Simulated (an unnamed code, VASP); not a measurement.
# NbC (Niobocarbide) in two plane-wave programs, part 2 of 2

Wanted: the spread between two codes on one cell, functional and k mesh. The structure shown is the end of the unnamed-code relaxation below.

VASP 6.6.1 and the unnamed code.

So far: The starting structure; the unnamed code: relaxation, PBEsol; VASP: single point, PBEsol, pair 1.

## Step 3: VASP: single point, PBEsol, pair 1 (continued)

Level of this step: PBEsol; plane waves and PAW (C, Nb_sv) (VASP).

Numbers of over 12 decimals in the logs are rounded to 6 here.

OUTCAR, selected parts (step 3):

```text
ion  position               nearest neighbor table
   1  0.500  0.500  0.500-   2 2.22   2 2.22   2 2.24   2 2.24   2 2.24   2 2.24
   2  0.000  0.000  0.000-   1 2.22   1 2.22   1 2.24   1 2.24   1 2.24   1 2.24

  LATTYP: Found a body centered orthorhombic cell.
 ALAT       =     3.1234216739
 B/A-ratio  =     1.0275228950
 C/A-ratio  =     1.4217356338

 Subroutine GETGRP returns: Found  8 space group operations
 (whereof  8 operations were pure point group operations)

The static configuration has the point symmetry D_2h.

 Found    621 irreducible k-points:

   k-points           NKPTS =    621   k-points in BZ     NKDIM =    621   number of bands    NBANDS=     14

   dimension x,y,z NGX =    28 NGY =   28 NGZ =   28
   dimension x,y,z NGXF=    56 NGYF=   56 NGZF=   56

   ENCUT  =  600.0 eV  44.10 Ry    6.64 a.u.   6.30  6.30  6.41*2*pi/ulx,y,z

   NELECT =      17.0000    total number of electrons

 k-points in reciprocal lattice and weights: Automatic mesh
   0.00000000  0.00000000  0.00000000       0.000
   0.06250000  0.00000000  0.00000000       0.001
   0.12500000  0.00000000  0.00000000       0.001
   0.18750000  0.00000000  0.00000000       0.001
   0.25000000  0.00000000  0.00000000       0.001
   0.31250000  0.00000000  0.00000000       0.001
   0.37500000  0.00000000  0.00000000       0.001
   0.43750000 -0.00000000  0.00000000       0.001
   0.50000000  0.00000000  0.00000000       0.000
[...]
0.25000000  0.25000000  0.50000000       0.000
  -0.25000000  0.25000000  0.50000000       0.000

 average (electrostatic) potential at core
       1 -42.5055       2 -76.6508

 E-fermi :  12.4933

 k-point     1 :       0.0000    0.0000    0.0000
  band No.  band energies     occupation
    ...
      7      11.2074      2.00000
      8      11.3179      2.00000
      9      12.1930      2.05515
     10      12.3320      1.98349
     11      12.3896      1.75989
     12      12.8142     -0.04570
     13      12.9057     -0.01302
     14      20.1691      0.00000

 k-point     2 :       0.0625    0.0000    0.0000
  band No.  band energies     occupation
    ...
      6      10.8187      2.00000
      7      10.8226      2.00000
      8      11.1226      2.00000
      9      11.5815      2.00000
     10      11.6913      2.00000
     11      12.6171      0.14346
     12      13.7655     -0.00000
     13      13.8910     -0.00000
     14      20.3605      0.00000

 k-point     3 :       0.1250    0.0000    0.0000
  band No.  band energies     occupation
    ...
      6       9.9255      2.00000
      7      10.0749      2.00000
      8      10.3100      2.00000
      9      11.6105      2.00000
     10      11.7799      2.00001
     11      12.9598     -0.00474
     12      15.0788     -0.00000
     13      15.2050     -0.00000
     14      20.8528      0.00000

  Total       -0.7405083     -0.7405083     -0.0763185     -0.6651230      0.0000000      0.0000000
  in kB      -53.3050420    -53.3050420     -5.4937413    -47.8784807      0.0000000      0.0000000
  external PRESSURE =     -37.3679418 kB  Pullay stress =       0.0000000 kB

  energy-cutoff  :      600.00
  volume of cell :       22.26
      direct lattice vectors                 reciprocal lattice vectors
     0.030393432  2.238986078  2.220339947    -0.226388511  0.226388511  0.225190742
     2.238986078  0.030393432  2.220339947     0.226388511 -0.226388511  0.225190742
     2.269379509  2.269379509  0.000000000     0.220324542  0.220324542 -0.225190742

 POSITION                                       TOTAL-FORCE (eV/Angst)
 -----------------------------------------------------------------------------------
      2.26938      2.26938      2.22034        -0.000000     -0.000000      0.000000
      0.00000      0.00000      0.00000         0.000000      0.000000      0.000000
 -----------------------------------------------------------------------------------
    total drift:                               -0.000000      0.000000      0.000000

  FREE ENERGIE OF THE ION-ELECTRON SYSTEM (eV)
  ---------------------------------------------------
  free  energy   TOTEN  =       -21.8453845085 eV

  energy  without entropy=      -21.8451269733  energy(sigma->0) =      -21.84529866

 total charge
# of ion       s       p       d       tot
------------------------------------------
    1        0.873   1.526   0.000   2.399
    2        2.168   6.084   2.400  10.653
--------------------------------------------------
tot          3.041   7.610   2.400  13.052

[... 3 further parts left out ...]
```

This run has no spin polarisation. Its electron count is odd, so without a moment it is a metal by construction. The PAW data sets were made with PBE, which is usual practice but a small mismatch for other functionals.

## Step 4: Comparison

Known differences besides the potentials themselves: the cutoff is 420 eV in the unnamed code and 600 eV in VASP; the unnamed code makes its cores anew for this functional, VASP keeps those of its PBE data sets; the unnamed code's pressure holds a Pulay correction, VASP's none. Total energies have different zeros and are not compared.

The two programs side by side:

| quantity | unnamed code | VASP | difference |
| --- | --- | --- | --- |
| pressure (GPa) | -3.19 | -3.74 | +0.55 |

## Step 5: unnamed code: relaxation, PBEsol

This run makes the geometry at which the two programs are then compared. The cell compared in this pair holds 21.69 Å³, against 22.26 Å³ for the pair before.

The structure compared here is the end of the unnamed-code relaxation.

File input.yaml:

```yaml
crystal:
  lattice:
    - [-0.0422669682, 2.2004023841, 2.2294986739]
    - [2.2004023841, -0.0422669682, 2.2294986739]
    - [2.158135416, 2.158135416, 0.0]
  atoms:
    - { symbol: C, position: [0.5, 0.5, 0.5] }
    - { symbol: Nb, position: [0.0, 0.0, 0.0] }
  conventional_axes: [[0, 0, 1], [1, -1, 0], [1, 1, -1]]
kpoints:
  mp_grid: { grid: [16, 16, 16] }
hamiltonian:
  xc: pbesol
  pseudopotentials: { kind: paw, paw: { folder: soft_1 }, xc_functional: pbe }
scf:
  occupations: { method: methfessel_paxton, width: 0.2 }
output:
  forces: true
  stress: true
  eigenvalues: true
relax:
  adjacent_minimum: "off"
  f_tol: 0.001
  max_steps: 60
  cell: { stress_tol: 0.01, fix: [a, angles] }
```

Launch:

```
$ dft run input.yaml --threads 4 --pin off --max-ram 10240MiB --backend cpu --events-out ev --progress --plain --runs-dir out
```

What it wrote:

```text
[...]
Crystal: 2 atoms, lattice volume = 21.581 Å³
Basis set: ecut = 420 eV, 411 PW (Γ), exchange–correlation on 48×48×48 points (8 copies of the dense FFT grid, shifted against one another)
Bands: 13, of which v1, the nominal top of the filled ones, is band 9 counted from 1 (8 counted from 0)
Symmetry: 8 space group operations
[...]
k-points: 621 of 4096
[...]
k-point 620: bands = [... 5 lower, 14.9244, 15.3507, 17.8343, 18.2870, 21.4013, 22.7036, 22.7069, 26.0479, ... 4 higher]
--- Relaxed structure (6 steps of the walk, 6 accepted, 2 SCFs on fresh bases) ---
[...]
cell:  # Å, volume = 21.6941 Å³
    - [-0.047017, 2.205152, 2.231676]
    - [2.205152, -0.047017, 2.231676]
    - [2.158135416, 2.158135416, 4.839927891513543e-11]
  atoms:
    - { symbol: C, position: [0.5, 0.5, 0.500000] }
    - { symbol: Nb, position: [0, 0, 0] }
[key lines of the parts left out:]
SCF converged after 4 iterations
Free energy (F): -4743.384782 eV
Fermi energy:    19.293974 eV
P = ⅓ Tr σ = 5.1818 GPa (51.818 kbar)
```

Run time: 40 s. Hardware: 4 threads of Arm Neoverse N1, shared host; peak memory 0.52 GiB.

## Step 6: VASP: single point, PBEsol, pair 2

The same cell, functional, mesh and smearing now go to VASP, with its own data sets.

File INCAR:

```
SYSTEM = NbC
PREC = Accurate
ENCUT = 600
EDIFF = 1E-06
NELM = 120
ISMEAR = 1
SIGMA = 0.2
LREAL = .FALSE.
ALGO = Normal
GGA = PS
NBANDS = 14
LASPH = .TRUE.
LORBIT = 11
LWAVE = .FALSE.
LCHARG = .FALSE.
ISIF = 2
GGA_COMPAT = .FALSE.
KPAR = 2
```

File POSCAR:

```
NbC
1.0
   -0.0470166810      2.2051520969      2.2316758738
    2.2051520969     -0.0470166810      2.2316758738
    2.1581354160      2.1581354160      0.0000000000
C Nb
1 1
Direct
    0.5000000000      0.5000000000      0.5000000000
    1.0000000000      0.0000000000      1.0000000000
```

File KPOINTS:

```
Automatic mesh
0
Gamma
16 16 16
0 0 0
```

Potentials, in the order of the species: C and Nb_sv (PBE family, release 64).

Launch:

```
$ mpirun -np 2 vasp_std
```

What it wrote:

```text
[banner, memory and clock lines left out]
running    2 mpi-ranks, on    1 nodes
[...]
[... a notice as in an earlier step ...]

 LDA part: xc-table for (Slater+PW92), standard interpolation
 POSCAR, INCAR and KPOINTS ok, starting setup
[...]
entering main loop
       N       E                     dE             d eps       ncg     rms          rms(c)
DAV:   1     0.157619379878E+03    0.15762E+03   -0.98381E+03 17412   0.136E+03
DAV:   2    -0.167324283319E+02   -0.17435E+03   -0.16576E+03 19698   0.455E+02
DAV:   3    -0.248750073865E+02   -0.81426E+01   -0.78124E+01 25116   0.846E+01
DAV:   4    -0.253942670444E+02   -0.51926E+00   -0.51835E+00 25210   0.204E+01
[...]
DAV:  10    -0.218277154116E+02   -0.22624E-03   -0.21719E-03 24286   0.505E-01    0.399E-02
DAV:  11    -0.218276943696E+02    0.21042E-04   -0.10471E-04 25220   0.105E-01    0.151E-02
DAV:  12    -0.218276938319E+02    0.53774E-06   -0.40776E-06 22156   0.267E-02
   1 F= -.21827694E+02 E0= -.21827746E+02  d E =0.157858E-03
```

From OUTCAR (step 6):

```text
  Total        0.9767696      0.9767696     -0.0759315      1.0538731      0.0000000      0.0000000
  in kB       72.1376483     72.1376483     -5.6077918     77.8319956      0.0000000      0.0000000
  external PRESSURE =      46.2225016 kB  Pullay stress =       0.0000000 kB

 POSITION                                       TOTAL-FORCE (eV/Angst)
 -----------------------------------------------------------------------------------
      2.15814      2.15814      2.23168         0.000000      0.000000      0.000000
      0.00000      0.00000      0.00000        -0.000000     -0.000000     -0.000000
 -----------------------------------------------------------------------------------
    total drift:                               -0.000000      0.000000      0.000000

  FREE ENERGIE OF THE ION-ELECTRON SYSTEM (eV)
  ---------------------------------------------------
  free  energy   TOTEN  =       -21.8276938319 eV

  energy  without entropy=      -21.8278516896  energy(sigma->0) =      -21.82774645

[... 1 part as in an earlier step ...]

[... 2 further parts left out ...]
[key lines of the parts left out:]
E-fermi :  12.8809
```

The run ends at a pressure of 4.62 GPa.

## Step 7: Comparison

Compared:

| quantity | unnamed code | VASP | difference |
| --- | --- | --- | --- |
| pressure (GPa) | 5.18 | 4.62 | +0.56 |

## Step 8: Summary of results

| Item | Value |
| --- | --- |
| difference in pressure (single point, PBEsol, pair 1) | 0.55 GPa |
| difference in pressure (single point, PBEsol, pair 2) | 0.56 GPa |

The difference in pressure is 0.56 GPa (single point, PBEsol, pair 2), within the 1 GPa picked in this series as the mark of a large difference. How closely two codes agree says nothing of how well the functional describes the real material.

[Lines on the potential files, build, host, timing and source positions are cut from VASP's logs without a mark.]

[Logs are printed without paths, hosts, clocks, repeated set-up lines and the standing remarks that a program may print on its own settings, such as how far it seeks lower states.]

[Hosts, paths, dates, database ids (printed as entryN), source tags and the programs' standing remarks are cut or masked in the printed files.]

[VASP runs that did not converge can be left out without a line of their own.]
